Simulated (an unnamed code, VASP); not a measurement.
## Cross-check of H3C5I2N between VASP and the unnamed code

Aim: how closely do two programs agree when they are given the same cell, functional and k mesh? The cell is taken from a series of runs on this material, whose earlier steps may have relaxed, scaled, displaced or heated it; both programs get it as it stands.

Method: plane waves, with VASP 6.6.1 beside it; PBE, in the unnamed code.

## 1. The starting structure

It takes space group Fmm2 (No. 42, orthorhombic). The conventional cell has a = 6.804 Å, b = 17.011 Å, c = 6.196 Å, α = 90.00°, β = 90.00°, γ = 90.00°. I has 1 C at 2.11 Å nearest. N has 2 C at 1.32 Å nearest. Nearest to C lie 1 H at 0.93 Å and 2 C at 1.38 Å. Nearest to C lie 1 H at 0.93 Å and 2 C at 1.38 to 1.39 Å. C has 1 N at 1.32 Å and 1 C at 1.39 Å and 1 H at 2.04 Å and 1 I at 2.11 Å nearest. Nearest to H lie 1 C at 0.93 Å. Farther neighbours and most contacts between anions are not listed.

## 2. The unnamed code: single point, PBE

The unnamed code runs on its default PAW (the set named soft_2) files.

A single point takes one fixed geometry, so differences don't come from the geometry; what else differs is listed under the comparison.

File input.yaml:

```yaml
crystal:
  lattice:
    - [0.0, 8.5055, 3.09795]
    - [3.40195, 0.0, 3.09795]
    - [3.40195, 8.5055, 0.0]
  atoms:
    - { symbol: I, position: [0.315692, 0.973908, 0.026092] }
    - { symbol: I, position: [0.973908, 0.315692, 0.684308] }
    - { symbol: "N", position: [0.2135, 0.2135, 0.7865] }
    - { symbol: C, position: [0.658, 0.658, 0.342] }
    - { symbol: C, position: [0.6207, 0.4787, 0.5213] }
    - { symbol: C, position: [0.4787, 0.6207, 0.3793] }
    - { symbol: C, position: [0.392, 0.2604, 0.7396] }
    - { symbol: C, position: [0.2604, 0.392, 0.608] }
    - { symbol: H, position: [0.8086, 0.8086, 0.1914] }
    - { symbol: H, position: [0.7405, 0.5025, 0.4975] }
    - { symbol: H, position: [0.5025, 0.7405, 0.2595] }
kpoints:
  mp_grid: { grid: [5, 5, 5] }
scf:
  occupations: { method: fixed }
hamiltonian:
  xc: pbe
  pseudopotentials: { kind: paw }
output:
  optics:
    e_range: [0, 14]
    de: 0.05
    sigma: 0.15
    nscf_kmesh: { grid: [6, 6, 6] }
    bands: { spectra_wanted_up_to: 14 }
```

Launch:

```bash
$ dft run input.yaml --threads 4 --pin off --max-ram 8192MiB --backend cpu --events-out ev --progress --plain --runs-dir out
```

Numbers of over 12 decimals in the logs are rounded to 6 here.

The log of the run:

```text
Engine: dft, aarch64-unknown-linux-gnu
Pseudopotentials: kind: paw
Pseudopotential: I, paw, valence charge 17, recommended cutoff 420 eV (normal), I.paw
Pseudopotential: N, paw, valence charge 5, recommended cutoff 420 eV (normal), N.paw
Pseudopotential: C, paw, valence charge 4, recommended cutoff 420 eV (normal), C.paw
Pseudopotential: H, paw, valence charge 1, recommended cutoff 420 eV (normal), H.paw
Functional definition: PBE
  parameter kappa = 0.804
  parameter beta = 0.066725
  exchange = pbe_x(kappa = kappa, mu = beta*pi^2/3)
  correlation = pbe_c(beta = beta)
Crystal: 11 atoms, lattice volume = 179.280 Å³
Basis set: ecut = 420 eV, 3517 PW (Γ)
Bands: 42, of which v1, the nominal top of the filled ones, is band 31 counted from 1 (30 counted from 0)
Symmetry: 4 space group operations
Space group: Fmm2 (ITA 42), of the structure as read, at distance tolerance 5.6e-5 Å
k-points: 27 of 125 (time reversal used)
Non-local potential: I, projectors of the file, l = 0: 2, l = 1: 2, l = 2: 2, l = 3: 2
Non-local potential: N, projectors of the file, l = 0: 2, l = 1: 2, l = 2: 1
Non-local potential: C, projectors of the file, l = 0: 2, l = 1: 2, l = 2: 1
Non-local potential: H, projectors of the file, l = 0: 2, l = 1: 1
PAW form: soft (Blöchl's): semilocal exchange-correlation on the pseudo side does not see the compensation charge
PAW one-centre angular grid: I, 590 points (default); XC on 64 Gauss nodes
PAW one-centre angular grid: N, 110 points (default); XC on 64 Gauss nodes
PAW one-centre angular grid: C, 110 points (default); XC on 64 Gauss nodes
PAW one-centre angular grid: H, 110 points (default); XC on 64 Gauss nodes
Initial density: superposition of atomic densities (neutral atoms: chi_scale 0, normalization atom), corrected by the library's trained network
Initial wavefunctions: pseudopotential atomic-orbital guess
Functional: x = pbe(κ = 0.804, μ = 0.219515), c = pbe(β = 0.066725)
SCF iter   1: F=—  HF=-16708.742670 eV  |F-HF|=—  |Δ(HF+E_count)|=         —  Δρ=2.68e-3  dr2=7.02e-3  ethr=1.77e-3  ⟨swp⟩=5.6  Hψ=4185  notcnv=0  defer=225
preconditioner: auto → Resta (q_TF=auto, 2.286 Å⁻¹)  ε∞=3.0  [insulator: Δε(μ)=3.176 eV  Ē_g=12.516 eV  n_scr=34 (ndim 8)  ℏωp=17.5 eV  f_vac=0.107  ε∞_Penn≈3.0]
SCF iter   2: F=—  HF=-16708.742859 eV  |F-HF|=—  |Δ(HF+E_count)|=   1.89e-4  Δρ=1.40e-3  dr2=2.31e-3  ethr=1.13e-5  ⟨swp⟩=2.8  Hψ=2003  notcnv=0  defer=243
SCF iter   3: F=—  HF=-16708.743319 eV  |F-HF|=—  |Δ(HF+E_count)|=   4.60e-4  Δρ=6.38e-4  dr2=6.50e-4  ethr=3.73e-6  ⟨swp⟩=2.1  Hψ=1574  notcnv=0  defer=243
SCF iter   4: F=—  HF=-16708.743399 eV  |F-HF|=—  |Δ(HF+E_count)|=   7.96e-5  Δρ=1.46e-4  dr2=4.33e-5  ethr=1.05e-6  ⟨swp⟩=2.0  Hψ=1540  notcnv=0  defer=243
SCF iter   5: F=—  HF=-16708.743429 eV  |F-HF|=—  |Δ(HF+E_count)|=   3.05e-5  Δρ=4.77e-5  dr2=7.11e-6  ethr=6.99e-8  ⟨swp⟩=3.0  Hψ=2023  notcnv=0  defer=192
SCF iter   6: F=—  HF=-16708.743427 eV  |F-HF|=—  |Δ(HF+E_count)|=   2.28e-6  Δρ=2.04e-5  dr2=7.74e-7  ethr=1.15e-8  ⟨swp⟩=3.0  Hψ=1787  notcnv=0  defer=190
SCF iter   7: F=—  HF=-16708.743380 eV  |F-HF|=—  |Δ(HF+E_count)|=   4.64e-5  Δρ=6.66e-6  dr2=1.53e-7  ethr=1.25e-9  ⟨swp⟩=2.0  Hψ=1519  notcnv=0  defer=190
SCF iter   8: F=—  HF=-16708.743380 eV  |F-HF|=—  |Δ(HF+E_count)|=   6.12e-9  Δρ=2.71e-6  dr2=1.24e-8  ethr=2.46e-10  ⟨swp⟩=2.0  Hψ=1301  notcnv=0  defer=190
SCF iter   9: F=—  HF=-16708.743380 eV  |F-HF|=—  |Δ(HF+E_count)|=   6.60e-9  Δρ=5.52e-7  dr2=5.45e-10  ethr=2.01e-11  ⟨swp⟩=2.0  Hψ=1517  notcnv=0  defer=190
SCF iter  10: F=—  HF=-16708.743380 eV  |F-HF|=—  |Δ(HF+E_count)|=  6.44e-10  Δρ=2.11e-7  dr2=9.17e-11  ethr=1.00e-12  ⟨swp⟩=2.0  Hψ=1517  notcnv=0  defer=190
SCF iter  11: F=—  HF=-16708.743380 eV  |F-HF|=—  |Δ(HF+E_count)|=  8.73e-11  Δρ=7.69e-8  dr2=1.13e-11  ethr=1.00e-12  ⟨swp⟩=2.0  Hψ=1021  notcnv=0  defer=190
SCF iter  12: F=-16708.743380 eV  HF=-16708.743380 eV  |F-HF|=3.64e-12  |Δ(HF+E_count)|=  1.46e-11  Δρ=2.82e-8  dr2=1.18e-12  ethr=1.00e-12  ⟨swp⟩=15.4  Hψ=6451  notcnv=0
SCF 1 converged in 12 iterations: F = -16708.743380 eV  dr2 = 1.18e-12
  greatest PAW one-centre occupation: 0.999 electrons in one spin orbital (limit 2), on the I atom at site 0 (counted from 0), in its partial waves of l = 2
NSCF: frozen V_eff on 46 k-points
NSCF: frozen V_eff on 1 k-points
[...]
output.optics: what the bands over the 81 summed would add to eps1, eps2 and the energy-loss function is held between a lower and an upper bound (7 Lanczos steps). eps1, eps2 and their loss function (loss_summed_bands) are given on every row as the summed bands alone make them. Along an axis, on a row where the two bounds hold the loss function to about 1 % of the greater of itself and 0.5 % of |1/eps|, its cell (loss_completed) is given, with the completed eps1 and eps2 that it is formed of (a cell that is left empty reads nan in the table and null in the record). The two bounds hold it so along every axis on all 281 rows up to 14.000 eV. [rest of the remark cut]
SCF converged after 12 iterations
Free energy (F): -16708.743380 eV
Harris-Foulkes:  -16708.743380 eV  (|F-HF|=3.64e-12)
Internal energy: -16708.743380 eV  (E = F + TS)
E sigma→0 (E₀):  -16708.743380 eV
Fermi energy:    2.833402 eV
--- Per-component energies (eV) ---
  E_band       = -990.109396
  E_kinetic    = 1014.472767
  E_local      = -5894.938398  (includes V_loc(G=0)·N_el)
  E_nonlocal   = 11.725322
  E_hartree    = 2716.866962
  E_xc         = -583.277248
  E_vxc        = -665.074829  (∫ρ·V_xc dr)
  E_paw        = -10259.757561  (= ΣΔE_a)
  E_vpaw       = -890.023096  (= ΣTr[D̂ρ^β])
  E_aug_tail   = -0.005101  (compensation charges beyond the density's cutoff)
  E_ewald      = -3713.830125
  E_smearing   = -0.000000  (= −TS)
  E_closure    = 0.000000  (closes the sum)
  Σ components = -16708.743380   (vs F -16708.743380, Δ=0.00e0)
--- Band table (eV; the first three rows and the last of 27) ---
  k-point 0: bands = [... 27 lower, 1.9513, 2.0640, 2.1043, 2.4836, 6.0659, 6.2282, 6.6103, 6.8025, ... 7 higher]
  k-point 1: bands = [... 27 lower, 1.9178, 2.0179, 2.1582, 2.3876, 6.1356, 6.2559, 6.5808, 6.9677, ... 7 higher]
  k-point 2: bands = [... 27 lower, 1.7992, 2.0186, 2.2242, 2.4208, 6.2074, 6.3902, 6.7017, 7.0851, ... 7 higher]
  k-point 26: bands = [... 27 lower, 1.5975, 1.7957, 1.9945, 2.4178, 6.0434, 6.2930, 6.7086, 7.3321, ... 7 higher]
```

Wall time 3.6 min (4 threads of Arm Neoverse N1, shared host); peak memory 2.1 GiB.

The column dr2 measures how far the density is from self-consistency, as an energy; F and HF (Harris–Foulkes) agree once it is small.

## 3. VASP: single point, PBE

The same cell, functional and mesh now go to VASP, with its own data sets.

Lines of VASP's logs that name or quote its potential files are left out.

File INCAR:

```
SYSTEM = H3C5I2N
PREC = Accurate
ENCUT = 520
EDIFF = 1E-6
ISMEAR = 0
SIGMA = 0.01
LREAL = .False.
LASPH = .True.
NELM = 60
ALGO = Normal
ISIF = 2
LWAVE = .False.
LCHARG = .False.
GGA = PE
NBANDS = 32
```

File POSCAR:

```
H3C5I2N
1.0
    0.0000000000      8.5055000000      3.0979500000
    3.4019500000      0.0000000000      3.0979500000
    3.4019500000      8.5055000000      0.0000000000
I N C H
2 1 5 3
Direct
    0.3156920000      0.9739080000      0.0260920000
    0.9739080000      0.3156920000      0.6843080000
    0.2135000000      0.2135000000      0.7865000000
    0.6580000000      0.6580000000      0.3420000000
    0.6207000000      0.4787000000      0.5213000000
    0.4787000000      0.6207000000      0.3793000000
    0.3920000000      0.2604000000      0.7396000000
    0.2604000000      0.3920000000      0.6080000000
    0.8086000000      0.8086000000      0.1914000000
    0.7405000000      0.5025000000      0.4975000000
    0.5025000000      0.7405000000      0.2595000000
```

File KPOINTS:

```
regular mesh
0
Gamma
  5 5 5
  0 0 0
```

Potentials, in the order of the species: I, N, C and H (PBE family, release 64).

Launch:

```bash
$ mpirun -np 1 vasp_std > vasp.out
```

The log of the run:

```text
[banner, memory and clock lines left out]
POSCAR found type information on POSCAR I N C H
 POSCAR found :  4 types and      11 ions
 LDA part: xc-table for (Slater+PW92), standard interpolation
 POSCAR, INCAR and KPOINTS ok, starting setup
 FFT: planning ... GRIDC
 FFT: planning ... GRID_SOFT
 FFT: planning ... GRID
 WAVECAR not read
 entering main loop
N       E                     dE             d eps       ncg     rms          rms(c)
DAV:   1     0.222799398351E+03    0.22280E+03   -0.18425E+04  1728   0.112E+03
DAV:   2    -0.485526523340E+02   -0.27135E+03   -0.26355E+03  2288   0.232E+02
DAV:   3    -0.721006685602E+02   -0.23548E+02   -0.23381E+02  2136   0.720E+01
DAV:   4    -0.725567628473E+02   -0.45609E+00   -0.45567E+00  2264   0.120E+01
DAV:   5    -0.725671009942E+02   -0.10338E-01   -0.10337E-01  2240   0.169E+00    0.188E+01
DAV:   6    -0.649951482263E+02    0.75720E+01   -0.24165E+01  2048   0.215E+01    0.958E+00
DAV:   7    -0.644146162381E+02    0.58053E+00   -0.52864E+00  2208   0.112E+01    0.499E+00
DAV:   8    -0.643017705101E+02    0.11285E+00   -0.45231E-01  2136   0.339E+00    0.222E+00
DAV:   9    -0.642943653759E+02    0.74051E-02   -0.71275E-02  2152   0.139E+00    0.493E-01
DAV:  10    -0.642960282210E+02   -0.16628E-02   -0.53078E-03  2096   0.393E-01    0.202E-01
DAV:  11    -0.642963981871E+02   -0.36997E-03   -0.10549E-03  2248   0.186E-01    0.751E-02
DAV:  12    -0.642966092216E+02   -0.21103E-03   -0.26527E-04  2192   0.101E-01    0.232E-02
DAV:  13    -0.642966343444E+02   -0.25123E-04   -0.27987E-05  2280   0.296E-02    0.140E-02
DAV:  14    -0.642966459949E+02   -0.11651E-04   -0.15856E-05  2120   0.228E-02    0.487E-03
DAV:  15    -0.642966472687E+02   -0.12738E-05   -0.24692E-06  1920   0.102E-02    0.318E-03
DAV:  16    -0.642966473347E+02   -0.66033E-07   -0.40121E-07  1416   0.364E-03
   1 F= -.64296647E+02 E0= -.64296647E+02  d E =-.727023E-35
```

Parts of OUTCAR (step 3):

```text
 ion  position               nearest neighbor table
   1  0.316  0.974  0.026-   7 2.11
   2  0.974  0.316  0.684-   8 2.11
   3  0.214  0.214  0.786-   7 1.32   8 1.32
   4  0.658  0.658  0.342-   9 0.93   6 1.38   5 1.38
   5  0.621  0.479  0.521-  10 0.93   4 1.38   7 1.39
   6  0.479  0.621  0.379-  11 0.93   4 1.38   8 1.39
   7  0.392  0.260  0.740-   3 1.32   5 1.39   1 2.11
   8  0.260  0.392  0.608-   3 1.32   6 1.39   2 2.11
   9  0.809  0.809  0.191-   4 0.93
  10  0.740  0.502  0.498-   5 0.93
  11  0.502  0.740  0.260-   6 0.93

----------------------------------------------------------------------------------------

  volume of cell :     179.2801

  direct lattice vectors                    reciprocal lattice vectors
     0.000000000  8.505500000  3.097950000    -0.146974529  0.058785492  0.161397053
     3.401950000  0.000000000  3.097950000     0.146974529 -0.058785492  0.161397053
     3.401950000  8.505500000  0.000000000     0.146974529  0.058785492 -0.161397053

 Following reciprocal coordinates:
            Coordinates               Weight
  0.000000  0.000000  0.000000      1.000000
  0.200000  0.000000  0.000000      8.000000
  0.400000  0.000000  0.000000      8.000000
  0.200000  0.200000  0.000000      2.000000
  0.400000  0.200000  0.000000      8.000000
[...]
30       9.3655      0.00000
     31      10.2505      0.00000
     32      10.3892      0.00000

 k-point    19 :      -0.2000    0.4000    0.2000
  band No.  band energies     occupation
      1     -18.0147      2.00000
      2     -14.1250      2.00000
      3     -13.3788      2.00000
      4     -11.2849      2.00000
      5     -10.9729      2.00000
      6      -9.4236      2.00000
      7      -9.1325      2.00000
      8      -7.0899      2.00000
      9      -6.0418      2.00000
     10      -4.8494      2.00000
     11      -4.6141      2.00000
     12      -4.3292      2.00000
     13      -3.1756      2.00000
     14      -2.1440      2.00000
     15      -1.8805      2.00000
     16      -0.7638      2.00000
     17      -0.5780      2.00000
     18      -0.4488      2.00000
     19      -0.1773      2.00000
     20       0.1375      2.00000
     21       0.8647      2.00000
     22       4.3609      0.00000
     23       4.4888      0.00000
     24       4.9279      0.00000
     25       5.2489      0.00000
     26       8.0027      0.00000
     27       8.1307      0.00000
     28       8.2917      0.00000
     29       9.0769      0.00000
     30       9.5986      0.00000
     31      10.1821      0.00000
     32      10.6141      0.00000

 k-point    20 :       0.4000   -0.4000    0.2000
  band No.  band energies     occupation
      1     -18.0276      2.00000
      2     -14.1239      2.00000
      3     -13.4235      2.00000
      4     -11.2741      2.00000
      5     -10.9773      2.00000
      6      -9.3495      2.00000
      7      -9.2049      2.00000
      8      -7.1049      2.00000
      9      -6.0101      2.00000
     10      -4.7483      2.00000
     11      -4.3579      2.00000
     12      -4.2968      2.00000
     13      -3.3044      2.00000
     14      -2.2951      2.00000
     15      -1.6068      2.00000
     16      -1.1084      2.00000
     17      -0.6536      2.00000
     18      -0.0049      2.00000
     19       0.0369      2.00000
     20       0.2847      2.00000
     21       0.6690      2.00000
     22       4.2793      0.00000
     23       4.5295      0.00000
     24       4.5825      0.00000
     25       5.5125      0.00000
     26       7.9565      0.00000
     27       8.4696      0.00000
     28       8.6294      0.00000
     29       8.6298      0.00000
     30       9.0806      0.00000
     31       9.5858      0.00000
     32      10.0564      0.00000

 k-point    21 :       0.4000   -0.2000    0.2000
  band No.  band energies     occupation
      1     -18.0462      2.00000
      2     -14.0884      2.00000
      3     -13.4771      2.00000
      4     -11.2957      2.00000
      5     -10.9160      2.00000
      6      -9.3857      2.00000
      7      -9.2633      2.00000
      8      -7.0734      2.00000
      9      -6.0330      2.00000
     10      -4.7530      2.00000
     11      -4.2540      2.00000
     12      -4.1315      2.00000
     13      -3.1470      2.00000
     14      -2.3512      2.00000
     15      -1.3632      2.00000
     16      -1.2640      2.00000
     17      -0.4343      2.00000
     18      -0.1408      2.00000
     19       0.1165      2.00000
     20       0.2959      2.00000
     21       0.7403      2.00000
     22       4.2077      0.00000
     23       4.3192      0.00000
     24       4.4889      0.00000
     25       5.5416      0.00000
     26       7.8408      0.00000
     27       8.1102      0.00000
     28       8.3302      0.00000
     29       8.4455      0.00000
     30       9.1796      0.00000
     31       9.6730      0.00000
     32       9.6902      0.00000

 [... further k-points ...]

------------------------ aborting loop because EDIFF is reached ----------------------------------------

  FORCE on cell =-STRESS in cart. coord.  units (eV):
  Direction    XX          YY          ZZ          XY          YZ          ZX
  --------------------------------------------------------------------------------------
  augment   -75.91750   -71.41538   -74.04626     0.00002     0.00003    -0.00010
  -------------------------------------------------------------------------------------
  Total        1.3033661     16.5027332     14.8810640      0.0000000      0.0000000      0.0000000
  in kB       11.6478251    147.4803930    132.9879807      0.0000000      0.0000000      0.0000000
  external PRESSURE =      97.3720663 kB  Pullay stress =       0.0000000 kB

 VOLUME and BASIS-vectors are now :
 -----------------------------------------------------------------------------
  energy-cutoff  :      520.00
  volume of cell :      179.28
      direct lattice vectors                 reciprocal lattice vectors
     0.000000000  8.505500000  3.097950000    -0.146974529  0.058785492  0.161397053
     3.401950000  0.000000000  3.097950000     0.146974529 -0.058785492  0.161397053
     3.401950000  8.505500000  0.000000000     0.146974529  0.058785492 -0.161397053

 POSITION                                       TOTAL-FORCE (eV/Angst)
 -----------------------------------------------------------------------------------
      3.40195      2.90704      3.99512         0.000000      0.227310     -0.141825
      3.40195     14.10396      3.99512         0.000000     -0.227310     -0.141825
      3.40195      8.50550      1.32282         0.000000      0.000000     -0.114469
      3.40195      8.50550      4.07690         0.000000      0.000000     -7.125559
      3.40195      9.71328      3.40589         0.000000     -7.213152     -4.342273
      3.40195      7.29772      3.40589         0.000000      7.213152     -4.342273
      3.40195      9.62482      2.02110         0.000000      0.648005     -0.205424
      3.40195      7.38618      2.02110         0.000000     -0.648005     -0.205424
      3.40195      8.50550      5.01000         0.000000      0.000000      8.464875
      3.40195     10.52981      3.85075         0.000000      7.445530      4.077098
      3.40195      6.48119      3.85075         0.000000     -7.445530      4.077098
 -----------------------------------------------------------------------------------
    total drift:                               -0.000014      0.000004     -0.000472

  FREE ENERGIE OF THE ION-ELECTRON SYSTEM (eV)
  ---------------------------------------------------
  free  energy   TOTEN  =       -64.2966473347 eV

  energy  without entropy=      -64.2966473347  energy(sigma->0) =      -64.29664733

[... 3 further parts left out ...]
```

The run ends at a pressure of 9.74 GPa, with forces up to 8.5 eV/Å.

## 4. Comparison

Known differences besides the potentials themselves: fixed occupations in the unnamed code, narrow Gaussian smearing in VASP; the data sets hold 62 valence electrons in the unnamed code (on its default PAW (the set named soft_2) files) and 42 in VASP; the cutoff is 420 eV in the unnamed code and 520 eV in VASP. Total energies have different zeros and are not compared.

The two programs side by side:

```tsv
quantity	unnamed code	VASP	difference
gap on the k mesh (eV)	3.185	3.186	-0.001
```

A gap on the mesh is an upper bound, since the band edges may lie between its points.

## 5. Results

```
difference in gap on the k mesh (single point, PBE) : -0.0013 eV
```

The difference in gap on the k mesh is -0.0013 eV (single point, PBE), within the 0.08 eV picked in this series as the mark of a large difference. The data sets hold unlike numbers of valence electrons (62 in the unnamed code and 42 in VASP), so part of the differences may come from the potentials. Such differences can come from data sets, numerical settings and the points named under the comparisons, not from the functional's error against experiment.

[Lines on the potential files, build, host, timing and source positions are cut from VASP's logs without a mark.]

[Logs are printed without paths, hosts, clocks, repeated set-up lines and the standing remarks that a program may print on its own settings, such as how far it seeks lower states.]

[Hosts, paths, dates, database ids (printed as entryN), source tags and the programs' standing remarks are cut or masked in the printed files.]

[VASP runs that did not converge can be left out without a line of their own.]
